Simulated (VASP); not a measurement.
# BiRh (P6_3/mmc) in VASP: single point with PBEsol

Aim: the single point of BiRh with PBEsol.

All numbers are computed with VASP 6.6.1; they aren't measurements. Logs are shortened: lines on timing, memory, paths and dates and some standing lists are left out, and cuts for length are marked.

### Step 1. The cell of the first run

The structure is hexagonal, space group P6_3/mmc (No. 194). Conventional cell: a = 4.094 Å, b = 4.094 Å, c = 5.663 Å, α = 90.00°, β = 90.00°, γ = 120.00°. Bi (site symmetry -6m2) has 6 Rh at 2.76 Å and 6 Bi at 3.69 Å within 3.7 Å. Within 3.6 Å of Rh (site symmetry -3m) lie 6 Bi at 2.76 Å and 2 Rh at 2.83 Å.

### Step 2. Single point, PBEsol

The input, INCAR:

```
  PREC = Accurate
  ENCUT = 520
  EDIFF = 1E-6
  ISMEAR = -1
  SIGMA = 0.05
  LREAL = F
  LASPH = T
  NELM = 60
  ALGO = Normal
  ISIF = 2
  LWAVE = F
  LCHARG = F
  GGA = PS
  NBANDS = 38
```

The input, KPOINTS:

```
Automatic mesh
0
Gamma
  7 7 4
```

The input, POSCAR:

```
BiRh
1.0
    4.0940000000      0.0000000000      0.0000000000
   -2.0470000000      3.5455100000      0.0000000000
    0.0000000000      0.0000000000      5.6630000000
Bi Rh
2 2
Direct
    0.3333333333      0.6666666667      0.2500000000
    0.6666666667      0.3333333333      0.7500000000
    0.0000000000      0.0000000000      0.0000000000
    0.0000000000      0.0000000000      0.5000000000
```

Potentials or basis: VASP PAW PBE potentials, release 64 (Bi_d, Rh_pv).

Started as:

```console
cat potpaw_PBE.64/Bi_d/POTCAR potpaw_PBE.64/Rh_pv/POTCAR > POTCAR
mpirun -np 1 vasp_std > vasp.out
```

OUTCAR:

```text
PREC = Accurate
   ENCUT = 520
   EDIFF = 1E-6
   ISMEAR = -1
   LREAL = F
   LASPH = T
   NELM = 60
   ISIF = 2
   GGA = PS

 ion  position               nearest neighbor table
   1  0.333  0.667  0.250-   3 2.76   4 2.76   3 2.76   4 2.76   3 2.76   4 2.76   2 3.69   2 3.69
                             2 3.69   2 3.69   2 3.69   2 3.69
   2  0.667  0.333  0.750-   3 2.76   4 2.76   3 2.76   4 2.76   3 2.76   4 2.76   1 3.69   1 3.69
                             1 3.69   1 3.69   1 3.69   1 3.69
   3  0.000  0.000  0.000-   1 2.76   2 2.76   2 2.76   1 2.76   2 2.76   1 2.76   4 2.83   4 2.83

   4  0.000  0.000  0.500-   1 2.76   2 2.76   2 2.76   1 2.76   2 2.76   1 2.76   3 2.83   3 2.83

  LATTYP: Found a hexagonal cell.
 ALAT       =     4.0940000000
 C/A-ratio  =     1.3832437714

  Lattice vectors:

 A1 = (   4.0940000000,   0.0000000000,   0.0000000000)
 A2 = (  -2.0470000000,   3.5455100000,   0.0000000000)
 A3 = (   0.0000000000,   0.0000000000,   5.6630000000)

Analysis of symmetry for initial positions (statically):
=====================================================================
 Subroutine PRICEL returns:
 Original cell was already a primitive cell.

 Routine SETGRP: Setting up the symmetry group for a
 hexagonal supercell.

 Subroutine GETGRP returns: Found 24 space group operations
 (whereof 12 operations were pure point group operations)
 out of a pool of 24 trial point group operations.

The static configuration has the point symmetry D_3d.
 The point group associated with its full space group is D_6h.

Analysis of symmetry for dynamics (positions and initial velocities):
=====================================================================
 Subroutine PRICEL returns:
 Original cell was already a primitive cell.

 Routine SETGRP: Setting up the symmetry group for a
 hexagonal supercell.

 Subroutine GETGRP returns: Found 24 space group operations
 (whereof 12 operations were pure point group operations)
 out of a pool of 24 trial point group operations.

The dynamic configuration has the point symmetry D_3d.
 The point group associated with its full space group is D_6h.

 Subroutine INISYM returns: Found 24 space group operations
 (whereof 12 operations are pure point group operations),
 and found     1 'primitive' translations

----------------------------------------------------------------------------------------

                                     Primitive cell
[... 92 lines left out ...]
   ENCUT  =  520.0 eV  38.22 Ry    6.18 a.u.   7.61  7.61 10.53*2*pi/ulx,y,z
   NELM   =     60;   NELMIN=  2; NELMDL= -5     # of ELM steps
   EDIFF  = 0.1E-05   stopping-criterion for ELM
   LREAL  =      F    real-space projection
   EDIFFG = 0.1E-04   stopping-criterion for IOM
   NSW    =      0    number of steps for IOM
   IBRION =     -1    ionic relax: 0-MD 1-quasi-New 2-CG
   NFREE  =      0    steps in history (QN), initial steepest desc. (CG)
   ISIF   =      2    stress and relaxation
   ISYM   =      2    0-nonsym 1-usesym 2-fastsym
   POTIM  = 0.5000    time-step for ionic-motion
   TEBEG  =    0.0;   TEEND  =   0.0 temperature during run
   PSTRESS=    0.0 pullay stress
   NELECT =      60.0000    total number of electrons
   NUPDOWN=      -1.0000    fix difference up-down
   EMIN   =  10.00;   EMAX   =-10.00  energy-range for DOS
   EFERMI =   0.00;   METHOD = LEGACY
   ISMEAR =    -1;   SIGMA  =   0.05  broadening in eV -4-tet -1-fermi 0-gaus
   EFERMI_NEDOS =   21; number of points for ismear=-14 and -15
   IALGO  =     38    algorithm
   IMIX   =      4    mixing-type and parameters
     AMIX     =   0.40;   BMIX     =  1.00
     AMIX_MAG =   1.60;   BMIX_MAG =  1.00
  volume/ion in A,a.u.               =      20.55       138.68
  Fermi-wavevector in a.u.,A,eV,Ry     =   1.474012  2.785478 29.561513  2.172710
  Thomas-Fermi vector in A             =   2.588835
   LORBIT       =      0    0 simple, 1 ext, 2 COOP (PROOUT), +10 PAW based schemes
   GGA     = PS    functional components
   LHFCALC =     F    Hartree Fock is set to
   AEXX    =    0.0000 exact exchange contribution
   IVDW    =     0    specifies the selected vdW correction
   LEPSILON=     F    determine dielectric tensor
   LRPA    =     F    only Hartree local field effects (RPA)
 non-spin polarized calculation
  energy-cutoff  :      520.00
  volume of cell :       82.20
 maximum number of plane-waves:      2235
   NGX = 15   NGY = 15   NGZ = 21

 number of electron      60.0000007 magnetization

 Free energy of the ion-electron system (eV)
  ---------------------------------------------------
  ext. energy  EPLUGINS =         0.00000000
  ---------------------------------------------------
  free energy    TOTEN  =       -25.53285521 eV

  energy without entropy =      -25.51345738  energy(sigma->0) =      -25.52315630

 E-fermi :   9.8667     XC(G=0): -12.0291

 val. band max:        9.8546401809   @ k =   0.4286   0.0000   0.2500
 cond. band min:       9.8744458396   @ k =   0.1429   0.1429   0.0000
 fundamental gap:      0.0198056586
 Fermi energy:         9.8667019435

 k-point     1 :       0.0000    0.0000    0.0000
  band No.  band energies     occupation
      1     -36.3219      2.00000
      2     -36.1114      2.00000
      3     -36.1114      2.00000
      4     -36.0865      2.00000
      5     -36.0865      2.00000
      6     -36.0787      2.00000
[... 973 lines left out ...]
     37      17.8426      0.00000
     38      17.8426      0.00000

------------------------ aborting loop because EDIFF is reached ----------------------------------------

  FORCE on cell =-STRESS in cart. coord.  units (eV):
  Direction    XX          YY          ZZ          XY          YZ          ZX
  --------------------------------------------------------------------------------------
  -------------------------------------------------------------------------------------
  Total        0.5298103      0.5298108     -0.2841505      0.0000000     -0.0000000     -0.0000000
  in kB       10.3266112     10.3266228     -5.5384207      0.0000000     -0.0000000     -0.0000000
  external PRESSURE =       5.0382711 kB  Pullay stress =       0.0000000 kB

 VOLUME and BASIS-vectors are now :
 -----------------------------------------------------------------------------
  energy-cutoff  :      520.00
  volume of cell :       82.20
      direct lattice vectors                 reciprocal lattice vectors
     4.094000000  0.000000000  0.000000000     0.244259893  0.141023435  0.000000000
    -2.047000000  3.545510000  0.000000000     0.000000000  0.282046871  0.000000000
     0.000000000  0.000000000  5.663000000     0.000000000  0.000000000  0.176584849

 POSITION                                       TOTAL-FORCE (eV/Angst)
 -----------------------------------------------------------------------------------
     -0.00000      2.36367      1.41575         0.000000      0.000000      0.000000
      2.04700      1.18184      4.24725        -0.000000     -0.000000      0.000000
      0.00000      0.00000      0.00000        -0.000000      0.000000      0.000000
      0.00000      0.00000      2.83150        -0.000000      0.000000      0.000000
 -----------------------------------------------------------------------------------
    total drift:                                0.000000     -0.000000      0.000000

  FREE ENERGIE OF THE ION-ELECTRON SYSTEM (eV)
  ---------------------------------------------------
  free  energy   TOTEN  =       -25.5328552147 eV

  energy  without entropy=      -25.5134573826  energy(sigma->0) =      -25.52315630
```

OSZICAR:

```text
N       E                     dE             d eps       ncg     rms          rms(c)
DAV:   1     0.787012758882E+03    0.78701E+03   -0.33224E+04  1824   0.203E+03
DAV:   2     0.457956394889E+02   -0.74122E+03   -0.72196E+03  1836   0.603E+02
DAV:   3    -0.230904008700E+02   -0.68886E+02   -0.66451E+02  2056   0.187E+02
DAV:   4    -0.258359356871E+02   -0.27455E+01   -0.27352E+01  2074   0.382E+01
DAV:   5    -0.259568108432E+02   -0.12088E+00   -0.12086E+00  2582   0.807E+00    0.944E+00
DAV:   6    -0.256363984605E+02    0.32041E+00   -0.68595E-01  2076   0.695E+00    0.428E+00
DAV:   7    -0.255636312007E+02    0.72767E-01   -0.25028E-01  2288   0.418E+00    0.240E+00
DAV:   8    -0.255341882462E+02    0.29443E-01   -0.12811E-01  2084   0.253E+00    0.308E-01
DAV:   9    -0.255328974478E+02    0.12908E-02   -0.10569E-02  2210   0.100E+00    0.652E-02
DAV:  10    -0.255328451478E+02    0.52300E-04   -0.41873E-04  2256   0.213E-01    0.300E-02
DAV:  11    -0.255328559081E+02   -0.10760E-04   -0.45883E-05  2364   0.462E-02    0.576E-03
DAV:  12    -0.255328552147E+02    0.69336E-06   -0.52931E-06  1942   0.188E-02
   1 F= -.25532855E+02 E0= -.25523156E+02  d E =-.193978E-01
```

stdout:

```text
POSCAR found type information on POSCAR BiRh
 POSCAR found :  2 types and       4 ions
 scaLAPACK will be used
 -----------------------------------------------------------------------------
|                                                                             |
|                                                                             |
|     You enforced a specific xc type in the INCAR file but a different       |
|     I HOPE YOU KNOW WHAT YOU ARE DOING!                                     |
|                                                                             |
 -----------------------------------------------------------------------------

 LDA part: xc-table for (Slater+PW92), standard interpolation
 POSCAR, INCAR and KPOINTS ok, starting setup
 FFT: planning ... GRIDC
 FFT: planning ... GRID_SOFT
 FFT: planning ... GRID
 WAVECAR not read
 entering main loop
```

Wall time 95 s (1 thread of Intel Xeon 8259CL, shared host); peak memory 0.22 GiB.

What came out:

- Free energy: -25.5329 eV
- Pressure: 0.5 GPa
- Band gap on the k mesh: zero (bands 30 and 31 overlap by 2.38 eV)

Stress tensor (GPa, compression positive):
```
 1.03  0.00  0.00
 0.00  1.03  0.00
 0.00  0.00 -0.55
```

Caveat: the PAW data sets were made with another functional, which shifts forces and pressure a little; spin-orbit coupling is left out, which moves the levels of the heavy elements.
